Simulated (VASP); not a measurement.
# TiSeS (P3m1) in VASP: single point with r2SCAN

Aim: the single point of TiSeS with r2SCAN.

Everything below comes from runs of VASP 6.6.1. Logs are shortened: lines on timing, memory, paths and dates and some standing lists are left out, and cuts for length are marked.

## (1) The cell of the first run

Symmetry: P3m1, No. 156, trigonal system. The conventional cell has a = 3.488 Å, b = 3.488 Å, c = 6.182 Å, α = 90.00°, β = 90.00°, γ = 120.00°. Ti (site symmetry 3m) has 3 S at 2.41 Å and 3 Se at 2.57 Å within 3.2 Å. Within 3.4 Å of Se (site symmetry 3m) lie 3 Ti at 2.57 Å. S (site symmetry 3m) has 3 Ti at 2.41 Å within 3.2 Å.

## (2) Single point, r2SCAN

Input file POSCAR:

```
TiSeS
1.0
    3.4882679800      0.0000000000      0.0000000000
   -1.7441339900      3.0209286900      0.0000000000
    0.0000000000      0.0000000000      6.1818937500
Ti Se S
1 1 1
Direct
    0.3333333293      0.6666666700      0.9859768004
    0.6666666707      0.3333333300      0.2432106796
    0.0000000000      0.0000000000      0.7708135100
```

Input file INCAR.step1:

```
SYSTEM = TiSeS
PREC = Accurate ; ENCUT = 550
ISMEAR = -1 ; SIGMA = 0.05
LREAL = .False. ; LASPH = .True.
NELM = 120 ; NBANDS = 19
GGA = PE ; ALGO = Normal
EDIFF = 1E-5 ; LWAVE = .True.
LCHARG = .False. ; GGA_COMPAT = .False.
```

Input file INCAR.step2:

```
SYSTEM = TiSeS
PREC = Accurate ; ENCUT = 550
EDIFF = 1E-6 ; ISMEAR = -1
SIGMA = 0.05 ; LREAL = .False.
LASPH = .True. ; NELM = 120
ALGO = Normal ; ISIF = 2
LWAVE = .False. ; LCHARG = .True.
METAGGA = R2SCAN ; LMIXTAU = .True.
LELF = .True. ; LVHAR = .True.
NBANDS = 19 ; ISTART = 1
GGA_COMPAT = .False.
```

Input file KPOINTS:

```
Automatic mesh
0
Gamma
  6 6 4
  0 0 0
```

Potentials or basis: VASP PAW PBE potentials, release 64 (Ti_sv, Se, S).

On the command line:

```sh
> cat potpaw_PBE.64/Ti_sv/POTCAR potpaw_PBE.64/Se/POTCAR potpaw_PBE.64/S/POTCAR > POTCAR
> cp INCAR.step1 INCAR
> mpirun -np 1 vasp_std > vasp.out
> cp INCAR.step2 INCAR
> mpirun -np 1 vasp_std > vasp.out
```

OUTCAR:

```text
SYSTEM = TiSeS
   PREC = Accurate
   ENCUT = 550
   EDIFF = 1E-6
   ISMEAR = -1
   LREAL = .False.
   LASPH = .True.
   NELM = 120
   ISIF = 2
   METAGGA = R2SCAN
   ISTART = 1

 ion  position               nearest neighbor table
   1  0.333  0.667  0.986-   3 2.41   3 2.41   3 2.41   2 2.57   2 2.57   2 2.57
   2  0.667  0.333  0.243-   1 2.57   1 2.57   1 2.57
   3  0.000  0.000  0.771-   1 2.41   1 2.41   1 2.41

  LATTYP: Found a hexagonal cell.
 ALAT       =     3.4882679800
 C/A-ratio  =     1.7721957675

  Lattice vectors:

 A1 = (   3.4882679800,   0.0000000000,   0.0000000000)
 A2 = (  -1.7441339900,   3.0209286900,   0.0000000000)
 A3 = (   0.0000000000,   0.0000000000,   6.1818937500)

Analysis of symmetry for initial positions (statically):
=====================================================================
 Subroutine PRICEL returns:
 Original cell was already a primitive cell.

 Routine SETGRP: Setting up the symmetry group for a
 hexagonal supercell.

 Subroutine GETGRP returns: Found  6 space group operations
 (whereof  6 operations were pure point group operations)
 out of a pool of 24 trial point group operations.

The static configuration has the point symmetry C_3v.

Analysis of symmetry for dynamics (positions and initial velocities):
=====================================================================
 Subroutine PRICEL returns:
 Original cell was already a primitive cell.

 Routine SETGRP: Setting up the symmetry group for a
 hexagonal supercell.

 Subroutine GETGRP returns: Found  6 space group operations
 (whereof  6 operations were pure point group operations)
 out of a pool of 24 trial point group operations.

The dynamic configuration has the point symmetry C_3v.

 Subroutine INISYM returns: Found  6 space group operations
 (whereof  6 operations are pure point group operations),
 and found     1 'primitive' translations

----------------------------------------------------------------------------------------

                                     Primitive cell

  volume of cell :      65.1436

  direct lattice vectors                    reciprocal lattice vectors
     3.488267980  0.000000000  0.000000000     0.286675223  0.165512017  0.000000000
    -1.744133990  3.020928690  0.000000000     0.000000000  0.331024034  0.000000000
     0.000000000  0.000000000  6.181893750     0.000000000  0.000000000  0.161762728

  length of vectors
     3.488267980  3.488267984  6.181893750     0.331024034  0.331024034  0.161762728

  position of ions in fractional coordinates (direct lattice)
     0.333333329  0.666666670  0.985976800
     0.666666671  0.333333330  0.243210680
     0.000000000  0.000000000  0.770813510

  ion indices of the primitive-cell ions
   primitive index   ion index
                 1           1
                 2           2
                 3           3

----------------------------------------------------------------------------------------

 KPOINTS: Automatic mesh

Automatic generation of k-mesh.
 Grid dimensions read from file:
 generate k-points for:    6    6    4

 Generating k-lattice:

  Cartesian coordinates                     Fractional coordinates (reciprocal lattice)
     0.047779204  0.027585336  0.000000000     0.166666667  0.000000000  0.000000000
     0.000000000  0.055170672  0.000000000     0.000000000  0.166666667  0.000000000
     0.000000000  0.000000000  0.040440682     0.000000000  0.000000000  0.250000000

  Length of vectors
     0.055170672  0.055170672  0.040440682

  Shift w.r.t. Gamma in fractional coordinates (k-lattice)
     0.000000000  0.000000000  0.000000000

 Subroutine IBZKPT returns following result:
 ===========================================

 Found     24 irreducible k-points:

 Following reciprocal coordinates:
            Coordinates               Weight
  0.000000  0.000000  0.000000      1.000000
  0.166667  0.000000  0.000000      6.000000
  0.333333 -0.000000  0.000000      6.000000
  0.500000 -0.000000  0.000000      3.000000
  0.166667  0.166667  0.000000      6.000000
  0.333333  0.166667  0.000000     12.000000
[... 16 lines left out ...]
  0.333333  0.166667  0.500000     12.000000
  0.333333  0.333333  0.500000      2.000000
   k-points           NKPTS =     24   k-points in BZ     NKDIM =     24   number of bands    NBANDS=     19
   number of dos      NEDOS =    301   number of ions     NIONS =      3
   total plane-waves  NPLWV =  37632
   dimension x,y,z NGX =    28 NGY =   28 NGZ =   48
   dimension x,y,z NGXF=    56 NGYF=   56 NGZF=   96
   ions per type =               1   1   1
   NGX,Y,Z   is equivalent  to a cutoff of  13.34, 13.34, 12.91 a.u.
   NGXF,Y,Z  is equivalent  to a cutoff of  26.69, 26.69, 25.82 a.u.
 SYSTEM =  TiSeS
   PREC   = accura    normal or accurate (medium, high low for compatibility)
   ISTART =      1    job   : 0-new  1-cont  2-samecut
   ICHARG =      0    charge: 1-file 2-atom 10-const
   ISPIN  =      1    spin polarized calculation?
   LNONCOLLINEAR =      F non collinear calculations
   LSORBIT =      F    spin-orbit coupling
   LASPH  =      T    aspherical Exc in radial PAW
   ENCUT  =  550.0 eV  40.42 Ry    6.36 a.u.   6.67  6.67 11.82*2*pi/ulx,y,z
   NELM   =    120;   NELMIN=  2; NELMDL=  0     # of ELM steps
   EDIFF  = 0.1E-05   stopping-criterion for ELM
   LREAL  =      F    real-space projection
   EDIFFG = 0.1E-04   stopping-criterion for IOM
   NSW    =      0    number of steps for IOM
   IBRION =     -1    ionic relax: 0-MD 1-quasi-New 2-CG
   NFREE  =      0    steps in history (QN), initial steepest desc. (CG)
   ISIF   =      2    stress and relaxation
   ISYM   =      2    0-nonsym 1-usesym 2-fastsym
   POTIM  = 0.5000    time-step for ionic-motion
   TEBEG  =    0.0;   TEEND  =   0.0 temperature during run
   PSTRESS=    0.0 pullay stress
   NELECT =      24.0000    total number of electrons
   NUPDOWN=      -1.0000    fix difference up-down
   EMIN   =  10.00;   EMAX   =-10.00  energy-range for DOS
   EFERMI =   0.00;   METHOD = LEGACY
   ISMEAR =    -1;   SIGMA  =   0.05  broadening in eV -4-tet -1-fermi 0-gaus
   EFERMI_NEDOS =   21; number of points for ismear=-14 and -15
   IALGO  =     38    algorithm
   IMIX   =      4    mixing-type and parameters
     AMIX     =   0.40;   BMIX     =  1.00
     AMIX_MAG =   1.60;   BMIX_MAG =  1.00
  volume/ion in A,a.u.               =      21.71       146.54
  Fermi-wavevector in a.u.,A,eV,Ry     =   1.173603  2.217789 18.739910  1.377345
  Thomas-Fermi vector in A             =   2.310014
   LORBIT       =      0    0 simple, 1 ext, 2 COOP (PROOUT), +10 PAW based schemes
   METAGGA = R2SCAN    functional components
   LHFCALC =     F    Hartree Fock is set to
   AEXX    =    0.0000 exact exchange contribution
   IVDW    =     0    specifies the selected vdW correction
   LEPSILON=     F    determine dielectric tensor
   LRPA    =     F    only Hartree local field effects (RPA)
 non-spin polarized calculation
  energy-cutoff  :      550.00
  volume of cell :       65.14
 maximum number of plane-waves:      1943
 NGX is ok and might be reduce to    28
   NGX = 13   NGY = 13   NGZ = 23

 number of electron      23.9999997 magnetization

 Free energy of the ion-electron system (eV)
  ---------------------------------------------------
  ext. energy  EPLUGINS =         0.00000000
  ---------------------------------------------------
  free energy    TOTEN  =       -39.47831554 eV

  energy without entropy =      -39.46850825  energy(sigma->0) =      -39.47341190

 E-fermi :   4.5198     XC(G=0): -10.1665

 val. band max:        4.4882531530   @ k =   0.0000   0.0000   0.5000
 cond. band min:       4.5326088503   @ k =   0.0000   0.0000   0.2500
 fundamental gap:      0.0443556973
 Fermi energy:         4.5197998629

 k-point     1 :       0.0000    0.0000    0.0000
  band No.  band energies     occupation
      1     -55.8062      2.00000
      2     -30.9774      2.00000
      3     -30.9590      2.00000
      4     -30.9590      2.00000
      5     -10.0583      2.00000
      6      -8.6608      2.00000
[... 11 lines left out ...]
     18      10.6946      0.00000
     19      11.1841      0.00000

 k-point     2 :       0.1667    0.0000    0.0000
  band No.  band energies     occupation
      1     -55.8039      2.00000
      2     -30.9858      2.00000
      3     -30.9716      2.00000
      4     -30.9650      2.00000
      5      -9.7516      2.00000
      6      -8.5696      2.00000
[... 11 lines left out ...]
     18      11.8151      0.00000
     19      12.4084      0.00000

 k-point     3 :       0.3333   -0.0000    0.0000
  band No.  band energies     occupation
      1     -55.7993      2.00000
      2     -31.0385      2.00000
      3     -30.9770      2.00000
      4     -30.9605      2.00000
      5      -9.0231      2.00000
      6      -8.3859      2.00000
[... 11 lines left out ...]
     18      11.6179      0.00000
     19      12.2777      0.00000

 k-point     4 :       0.5000   -0.0000    0.0000
  band No.  band energies     occupation
      1     -55.7970      2.00000
      2     -31.0647      2.00000
      3     -30.9830      2.00000
      4     -30.9549      2.00000
      5      -8.5488      2.00000
      6      -8.3148      2.00000
[... 11 lines left out ...]
     18      11.2449      0.00000
     19      11.5686      0.00000

 k-point     5 :       0.1667    0.1667    0.0000
  band No.  band energies     occupation
      1     -55.8005      2.00000
      2     -31.0202      2.00000
      3     -30.9794      2.00000
      4     -30.9631      2.00000
      5      -9.2286      2.00000
      6      -8.4285      2.00000
[... 11 lines left out ...]
     18      12.5706      0.00000
     19      13.5460      0.00000

 k-point     6 :       0.3333    0.1667    0.0000
  band No.  band energies     occupation
      1     -55.7970      2.00000
      2     -31.0510      2.00000
      3     -30.9969      2.00000
      4     -30.9549      2.00000
      5      -8.5977      2.00000
      6      -8.2759      2.00000
[... 11 lines left out ...]
     18      11.5807      0.00000
     19      12.8436      0.00000

 k-point     7 :       0.3333    0.3333    0.0000
  band No.  band energies     occupation
      1     -55.7959      2.00000
      2     -31.0342      2.00000
      3     -31.0297      2.00000
      4     -30.9522      2.00000
      5      -8.4223      2.00000
      6      -8.1594      2.00000
[... 11 lines left out ...]
     18      11.0243      0.00000
     19      13.9147      0.00000

 k-point     8 :       0.0000    0.0000    0.2500
  band No.  band energies     occupation
      1     -55.8062      2.00000
      2     -30.9774      2.00000
      3     -30.9590      2.00000
      4     -30.9590      2.00000
      5      -9.9734      2.00000
      6      -8.8013      2.00000
[... 256 lines left out ...]
 k-point    20 :       0.3333   -0.0000    0.5000
  band No.  band energies     occupation
      1     -55.7993      2.00000
      2     -31.0385      2.00000
      3     -30.9770      2.00000
      4     -30.9605      2.00000
      5      -8.8979      2.00000
      6      -8.5314      2.00000
[... 11 lines left out ...]
     18      11.1418      0.00000
     19      11.8701      0.00000

 k-point    21 :       0.5000   -0.0000    0.5000
  band No.  band energies     occupation
      1     -55.7970      2.00000
      2     -31.0647      2.00000
      3     -30.9830      2.00000
      4     -30.9549      2.00000
      5      -8.5851      2.00000
      6      -8.2650      2.00000
[... 11 lines left out ...]
     18      10.3081      0.00000
     19      11.0230      0.00000

 k-point    22 :       0.1667    0.1667    0.5000
  band No.  band energies     occupation
      1     -55.8005      2.00000
      2     -31.0202      2.00000
      3     -30.9794      2.00000
      4     -30.9631      2.00000
      5      -9.0715      2.00000
      6      -8.6237      2.00000
[... 11 lines left out ...]
     18      12.5900      0.00000
     19      13.1508      0.00000

 k-point    23 :       0.3333    0.1667    0.5000
  band No.  band energies     occupation
      1     -55.7970      2.00000
      2     -31.0509      2.00000
      3     -30.9969      2.00000
      4     -30.9549      2.00000
      5      -8.5634      2.00000
      6      -8.3072      2.00000
[... 11 lines left out ...]
     18      11.3438      0.00000
     19      11.9909      0.00000

 k-point    24 :       0.3333    0.3333    0.5000
  band No.  band energies     occupation
      1     -55.7959      2.00000
      2     -31.0342      2.00000
      3     -31.0297      2.00000
      4     -30.9523      2.00000
      5      -8.4203      2.00000
      6      -8.1576      2.00000
[... 11 lines left out ...]
     18      11.9950      0.00000
     19      12.3403      0.00000

------------------------ aborting loop because EDIFF is reached ----------------------------------------

  FORCE on cell =-STRESS in cart. coord.  units (eV):
  Direction    XX          YY          ZZ          XY          YZ          ZX
  --------------------------------------------------------------------------------------
  -------------------------------------------------------------------------------------
  Total        0.0688653      0.0688653      0.1094017     -0.0000000      0.0000000      0.0000000
  in kB        1.6937113      1.6937113      2.6906858     -0.0000000      0.0000000      0.0000000
  external PRESSURE =       2.0260361 kB  Pullay stress =       0.0000000 kB

 VOLUME and BASIS-vectors are now :
 -----------------------------------------------------------------------------
  energy-cutoff  :      550.00
  volume of cell :       65.14
      direct lattice vectors                 reciprocal lattice vectors
     3.488267980  0.000000000  0.000000000     0.286675223  0.165512017  0.000000000
    -1.744133990  3.020928690  0.000000000     0.000000000  0.331024034  0.000000000
     0.000000000  0.000000000  6.181893750     0.000000000  0.000000000  0.161762728

 POSITION                                       TOTAL-FORCE (eV/Angst)
 -----------------------------------------------------------------------------------
     -0.00000      2.01395      6.09520         0.000000      0.000000     -0.003965
      1.74413      1.00698      1.50350        -0.000000     -0.000000      0.048226
      0.00000      0.00000      4.76509        -0.000000      0.000000     -0.044262
 -----------------------------------------------------------------------------------
    total drift:                                0.000031     -0.000015     -0.000883

  FREE ENERGIE OF THE ION-ELECTRON SYSTEM (eV)
  ---------------------------------------------------
  free  energy   TOTEN  =       -39.4783155436 eV

  energy  without entropy=      -39.4685082548  energy(sigma->0) =      -39.47341190
```

Run time: 68 s. Hardware: 1 thread of Intel Xeon 6975P-C (Granite Rapids), shared host; peak memory 0.21 GiB.

What came out:

```yaml
Free_energy: -39.4783 eV
Pressure: 0.2 GPa
Largest_force: 0.048 eV/Å
Band_gap_on_the_k_mesh: zero (band 12 reaches 4.58 eV, above the bottom of band 13 at 4.48 eV)
```

Forces in eV/Å, atoms in the order of the input:
```
Ti   0.000  0.000 -0.004
Se   0.000  0.000  0.048
S    0.000  0.000 -0.044
```

Stress tensor (GPa, compression positive):
```
0.17 0.00 0.00
0.00 0.17 0.00
0.00 0.00 0.27
```

Levels at points of the mesh, in eV from the Fermi level:
```tsv
k point	band 10	band 11	band 12	band 13	band 14	band 15
(0.00, 0.00, 0.00)	-0.73	0.06	0.06	0.37	0.37	0.93
(0.50, 0.00, 0.00)	-3.12	-2.68	-1.62	0.13	1.35	1.74
(0.00, 0.00, 0.50)	-2.54	-0.03	-0.03	0.36	0.36	1.34
(0.50, 0.00, 0.50)	-3.13	-1.84	-1.47	-0.04	1.35	1.71
```

Caveat: the PAW data sets were made with another functional, which shifts forces and pressure a little.
